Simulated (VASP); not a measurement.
# GdIn3 (Pm-3m) in VASP: notebook, part 2 of 3

VASP 6.6.1. Earlier steps stand in the parts before.

### 3 Single point, LDA, collinear spin, ferromagnetic start

This run uses another cell than the first one, of 25.63 Å³/atom.

The input, INCAR:

```
PREC = Accurate ; ENCUT = 520
EDIFF = 1E-6 ; ISMEAR = -1
SIGMA = 0.15 ; LREAL = F
LASPH = T ; NELM = 150
ALGO = Normal ; ISIF = 2
LWAVE = F ; LCHARG = F
ISPIN = 2 ; MAGMOM = 4.9 0 0 0
LORBIT = 11 ; LMAXMIX = 6
GGA = CA ; NBANDS = 40
```

The input, KPOINTS:

```
Automatic mesh
0
Gamma
  5 5 5
```

The input, POSCAR:

```
GdIn3
1.0
    4.6802173485      0.0000000000      0.0000000000
    0.0000000000      4.6802173485      0.0000000000
    0.0000000000      0.0000000000      4.6802173485
Gd In
1 3
Direct
    0.0000000000      0.0000000000      0.0000000000
    0.5000000000      0.0000000000      0.5000000000
    0.0000000000      0.5000000000      0.5000000000
    0.5000000000      0.5000000000      0.0000000000
```

Potentials or basis: VASP PAW PBE potentials, release 64 (Gd, In_d).

Launch:

```console
cat potpaw_PBE.64/Gd/POTCAR potpaw_PBE.64/In_d/POTCAR > POTCAR
mpirun -np 1 vasp_std > vasp.out
```

OUTCAR:

```text
PREC = Accurate
   ENCUT = 520
   EDIFF = 1E-6
   ISMEAR = -1
   LREAL = F
   LASPH = T
   NELM = 150
   ISIF = 2
   ISPIN = 2
   LORBIT = 11
   GGA = CA

 ion  position               nearest neighbor table
   1  0.000  0.000  0.000-   2 3.31   3 3.31   4 3.31   2 3.31   3 3.31   3 3.31   4 3.31   3 3.31
                             2 3.31   4 3.31   2 3.31   4 3.31
   2  0.500  0.000  0.500-   1 3.31   3 3.31   4 3.31   1 3.31   4 3.31   3 3.31   4 3.31   4 3.31
                             1 3.31   3 3.31   1 3.31   3 3.31
   3  0.000  0.500  0.500-   1 3.31   2 3.31   4 3.31   1 3.31   4 3.31   1 3.31   2 3.31   1 3.31
                             2 3.31   4 3.31   4 3.31   2 3.31
   4  0.500  0.500  0.000-   1 3.31   2 3.31   3 3.31   2 3.31   3 3.31   1 3.31   2 3.31   2 3.31
                             1 3.31   3 3.31   3 3.31   1 3.31

  LATTYP: Found a simple cubic cell.
 ALAT       =     4.6802173485

  Lattice vectors:

 A1 = (   4.6802173485,   0.0000000000,   0.0000000000)
 A2 = (   0.0000000000,   4.6802173485,   0.0000000000)
 A3 = (   0.0000000000,   0.0000000000,   4.6802173485)

Analysis of symmetry for initial positions (statically):
=====================================================================
 Subroutine PRICEL returns:
 Original cell was already a primitive cell.

 Routine SETGRP: Setting up the symmetry group for a
 simple cubic supercell.

 Subroutine GETGRP returns: Found 48 space group operations
 (whereof 48 operations were pure point group operations)
 out of a pool of 48 trial point group operations.

The static configuration has the point symmetry O_h .

Analysis of symmetry for dynamics (positions and initial velocities):
=====================================================================
 Subroutine PRICEL returns:
 Original cell was already a primitive cell.

 Routine SETGRP: Setting up the symmetry group for a
 simple cubic supercell.

 Subroutine GETGRP returns: Found 48 space group operations
 (whereof 48 operations were pure point group operations)
 out of a pool of 48 trial point group operations.

The dynamic configuration has the point symmetry O_h .

Analysis of structural, dynamic, and magnetic symmetry:
=====================================================================
 Subroutine PRICEL returns:
 Original cell was already a primitive cell.

 Routine SETGRP: Setting up the symmetry group for a
 simple cubic supercell.

 Subroutine GETGRP returns: Found 48 space group operations
 (whereof 48 operations were pure point group operations)
 out of a pool of 48 trial point group operations.

The overall configuration has the point symmetry O_h .

 Subroutine INISYM returns: Found 48 space group operations
 (whereof 48 operations are pure point group operations),
 and found     1 'primitive' translations

----------------------------------------------------------------------------------------

                                     Primitive cell

  volume of cell :     102.5175

  direct lattice vectors                    reciprocal lattice vectors
[... 74 lines left out ...]
   ENCUT  =  520.0 eV  38.22 Ry    6.18 a.u.   8.70  8.70  8.70*2*pi/ulx,y,z
   NELM   =    150;   NELMIN=  2; NELMDL= -5     # of ELM steps
   EDIFF  = 0.1E-05   stopping-criterion for ELM
   LREAL  =      F    real-space projection
   EDIFFG = 0.1E-04   stopping-criterion for IOM
   NSW    =      0    number of steps for IOM
   IBRION =     -1    ionic relax: 0-MD 1-quasi-New 2-CG
   NFREE  =      0    steps in history (QN), initial steepest desc. (CG)
   ISIF   =      2    stress and relaxation
   ISYM   =      2    0-nonsym 1-usesym 2-fastsym
   POTIM  = 0.5000    time-step for ionic-motion
   TEBEG  =    0.0;   TEEND  =   0.0 temperature during run
   PSTRESS=    0.0 pullay stress
   NELECT =      57.0000    total number of electrons
   NUPDOWN=      -1.0000    fix difference up-down
   EMIN   =  10.00;   EMAX   =-10.00  energy-range for DOS
   EFERMI =   0.00;   METHOD = LEGACY
   ISMEAR =    -1;   SIGMA  =   0.15  broadening in eV -4-tet -1-fermi 0-gaus
   EFERMI_NEDOS =   21; number of points for ismear=-14 and -15
   IALGO  =     38    algorithm
   IMIX   =      4    mixing-type and parameters
     AMIX     =   0.40;   BMIX     =  1.00
     AMIX_MAG =   1.60;   BMIX_MAG =  1.00
  volume/ion in A,a.u.               =      25.63       172.96
  Fermi-wavevector in a.u.,A,eV,Ry     =   1.346172  2.543895 24.656179  1.812178
  Thomas-Fermi vector in A             =   2.474025
   LORBIT       =     11    0 simple, 1 ext, 2 COOP (PROOUT), +10 PAW based schemes
   GGA     = CA    functional components
   LHFCALC =     F    Hartree Fock is set to
   AEXX    =    0.0000 exact exchange contribution
   IVDW    =     0    specifies the selected vdW correction
   LEPSILON=     F    determine dielectric tensor
   LRPA    =     F    only Hartree local field effects (RPA)
 spin polarized calculation
  energy-cutoff  :      520.00
  volume of cell :      102.52
 maximum number of plane-waves:      2781
 NGX is ok and might be reduce to    36
   NGX = 17   NGY = 17   NGZ = 17

 number of electron      57.0000000 magnetization       6.9125839

 Free energy of the ion-electron system (eV)
  ---------------------------------------------------
  ext. energy  EPLUGINS =         0.00000000
  ---------------------------------------------------
  free energy    TOTEN  =       -23.52763475 eV

  energy without entropy =      -23.29179932  energy(sigma->0) =      -23.40971703

 E-fermi :   6.4107     XC(G=0): -10.8489

 val. band max:        6.3988576979   @ k =   0.2000   0.2000   0.0000
 cond. band min:       6.4573217889   @ k =   0.4000   0.2000   0.0000
 fundamental gap:      0.0584640910
 Fermi energy:         6.4106611518

 spin component 1

 k-point     1 :       0.0000    0.0000    0.0000
  band No.  band energies     occupation
      1     -38.0917      1.00000
      2     -15.7222      1.00000
      3     -15.7222      1.00000
      4     -15.7222      1.00000
      5      -8.0226      1.00000
      6      -8.0226      1.00000
[... 419 lines left out ...]
     39      11.0104      0.00000
     40      13.8035      0.00000
 Fermi energy:         6.4106611518

 spin component 2

 k-point     1 :       0.0000    0.0000    0.0000
  band No.  band energies     occupation
      1     -35.2776      1.00000
      2     -13.6723      1.00000
      3     -13.6723      1.00000
      4     -13.6723      1.00000
      5      -8.0264      1.00000
      6      -8.0264      1.00000
[... 419 lines left out ...]
     39      11.7414      0.00000
     40      13.8650      0.00000

------------------------ aborting loop because EDIFF is reached ----------------------------------------

  FORCE on cell =-STRESS in cart. coord.  units (eV):
  Direction    XX          YY          ZZ          XY          YZ          ZX
  --------------------------------------------------------------------------------------
  -------------------------------------------------------------------------------------
  Total       -3.1816096     -3.1816096     -3.1816096      0.0000000     -0.0000000      0.0000000
  in kB      -49.7232381    -49.7232381    -49.7232381      0.0000000     -0.0000000      0.0000000
  external PRESSURE =     -49.7232381 kB  Pullay stress =       0.0000000 kB

 VOLUME and BASIS-vectors are now :
 -----------------------------------------------------------------------------
  energy-cutoff  :      520.00
  volume of cell :      102.52
      direct lattice vectors                 reciprocal lattice vectors
     4.680217349  0.000000000  0.000000000     0.213665291  0.000000000  0.000000000
     0.000000000  4.680217349  0.000000000     0.000000000  0.213665291  0.000000000
     0.000000000  0.000000000  4.680217349     0.000000000  0.000000000  0.213665291

 POSITION                                       TOTAL-FORCE (eV/Angst)
 -----------------------------------------------------------------------------------
      0.00000      0.00000      0.00000         0.000000      0.000000      0.000000
      2.34011      0.00000      2.34011         0.000000      0.000000      0.000000
      0.00000      2.34011      2.34011         0.000000      0.000000      0.000000
      2.34011      2.34011      0.00000         0.000000      0.000000      0.000000
 -----------------------------------------------------------------------------------
    total drift:                                0.000000      0.000000      0.000000

  FREE ENERGIE OF THE ION-ELECTRON SYSTEM (eV)
  ---------------------------------------------------
  free  energy   TOTEN  =       -23.5276347501 eV

  energy  without entropy=      -23.2917993188  energy(sigma->0) =      -23.40971703

 total charge

# of ion       s       p       d       f       tot
--------------------------------------------------
    1        2.018   5.554   0.551   7.088  15.211
    2        0.943   0.641   9.846   0.000  11.430
    3        0.943   0.641   9.846   0.000  11.430
    4        0.943   0.641   9.846   0.000  11.430
--------------------------------------------------
tot          4.848   7.476  30.090   7.088  49.501

 magnetization (x)

# of ion       s       p       d       f       tot
--------------------------------------------------
    1       -0.002  -0.059   0.089   6.686   6.714
    2       -0.010  -0.004   0.000   0.000  -0.013
    3       -0.010  -0.004   0.000   0.000  -0.013
    4       -0.010  -0.004   0.000   0.000  -0.013
--------------------------------------------------
tot         -0.032  -0.070   0.090   6.686   6.675
```

stdout:

```text
POSCAR found type information on POSCAR GdIn
 POSCAR found :  2 types and       4 ions
 scaLAPACK will be used
 -----------------------------------------------------------------------------
|                                                                             |
|                                                                             |
|     You enforced a specific xc type in the INCAR file but a different       |
|     I HOPE YOU KNOW WHAT YOU ARE DOING!                                     |
|                                                                             |
 -----------------------------------------------------------------------------

 LDA part: xc-table for (Slater(with rela. corr.)+CA(PZ))
 , standard interpolation
 POSCAR, INCAR and KPOINTS ok, starting setup
 FFT: planning ... GRIDC
 FFT: planning ... GRID_SOFT
 FFT: planning ... GRID
 WAVECAR not read
 entering main loop
```

Run time: 67 s. Hardware: 1 thread of AMD EPYC 9R45 (Zen 5), shared host; peak memory 0.2 GiB.

Results:

```
Free energy                                           : -23.5276 eV
Pressure                                              : -5.0 GPa
Net moment                                            : 6.91 μB per cell
Site moments                                          : Gd +6.71; In -0.01 μB
Valence electrons inside the program's atomic spheres : Gd 15.21; In 11.43
```

Levels at points of the mesh, in eV from the Fermi level:
Spin up:
```csv
k point,band 29,band 30,band 31,band 32,band 33,band 34,band 35,band 36
"(0.00, 0.00, 0.00)",-2.83,-1.17,-1.17,-1.17,2.11,2.11,2.11,2.87
```
Spin down:
| k point | band 22 | band 23 | band 24 | band 25 | band 26 | band 27 | band 28 | band 29 |
| --- | --- | --- | --- | --- | --- | --- | --- | --- |
| (0.00, 0.00, 0.00) | -2.73 | -1.21 | -1.21 | -1.21 | 0.55 | 0.55 | 0.55 | 0.70 |

Caveat: the cell stands under tension; the PAW data sets were made with another functional, which shifts forces and pressure a little; spin-orbit coupling is left out, which moves the levels of the heavy elements; semilocal functionals describe open f shells poorly, which spoils levels, moments and volumes. The state reached can hang on the start; a lower one may exist.

### 4 Single point, LDA, collinear spin, ferromagnetic start

This run uses another cell than the first one, of 26.30 Å³/atom.

The input, INCAR:

```
SYSTEM = GdIn3
PREC     = Accurate       ! precision mode
ENCUT    = 520            ! plane-wave cutoff, eV
EDIFF    = 1E-6           ! SCF threshold, eV
ISMEAR   = -1             ! smearing method
SIGMA    = 0.15           ! smearing width, eV
LREAL    = .False.        ! projectors in reciprocal space
LASPH    = .True.         ! aspherical terms in the spheres
NELM     = 150            ! most SCF steps
ALGO     = Normal         ! electronic algorithm
ISIF     = 2              ! what is computed and relaxed
LWAVE    = .False.        ! write WAVECAR
LCHARG   = .False.        ! write CHGCAR
ISPIN    = 2              ! spin polarisation
MAGMOM   = 4.9 0 0 0      ! initial moments
LORBIT   = 11             ! projections on sites
LMAXMIX  = 6              ! l up to which the mixer works
GGA      = CA             ! functional
NBANDS   = 40             ! bands
```

The input, KPOINTS:

```
regular mesh
0
Gamma
  5 5 5
  0 0 0
```

The input, POSCAR:

```
GdIn3
1.0
    4.7203928531      0.0000000000      0.0000000000
    0.0000000000      4.7203928531      0.0000000000
    0.0000000000      0.0000000000      4.7203928531
Gd In
1 3
Direct
    0.0000000000      0.0000000000      0.0000000000
    0.5000000000      0.0000000000      0.5000000000
    0.0000000000      0.5000000000      0.5000000000
    0.5000000000      0.5000000000      0.0000000000
```

Launch:

```console
cat potpaw_PBE.64/Gd/POTCAR potpaw_PBE.64/In_d/POTCAR > POTCAR
mpirun -np 1 vasp_std > vasp.out
```

Run time: 66 s. Hardware: 1 thread of AMD EPYC 9R45 (Zen 5), shared host; peak memory 0.2 GiB.

The run converged. Its results:

```yaml
Free_energy: -23.4388 eV
Pressure: -5.9 GPa
Net_moment: 6.92 μB per cell
Site_moments: Gd +6.71; In -0.01 μB
Valence_electrons_inside_the_program's_atomic_spheres: Gd 15.20; In 11.41
```

Levels at points of the mesh, in eV from the Fermi level:
Spin up:
```csv
k point,band 29,band 30,band 31,band 32,band 33,band 34,band 35,band 36
"(0.00, 0.00, 0.00)",-2.83,-1.14,-1.14,-1.14,2.08,2.08,2.08,2.80
```
Spin down:
| k point | band 21 | band 22 | band 23 | band 24 | band 25 | band 26 | band 27 | band 28 | band 29 | band 30 |
| --- | --- | --- | --- | --- | --- | --- | --- | --- | --- | --- |
| (0.00, 0.00, 0.00) | -2.74 | -2.74 | -1.17 | -1.17 | -1.17 | 0.53 | 0.53 | 0.53 | 0.68 | 0.80 |

Caveat: the cell stands under tension; the PAW data sets were made with another functional, which shifts forces and pressure a little; spin-orbit coupling is left out, which moves the levels of the heavy elements; semilocal functionals describe open f shells poorly, which spoils levels, moments and volumes.

(Part 2 of 3 ends here.)
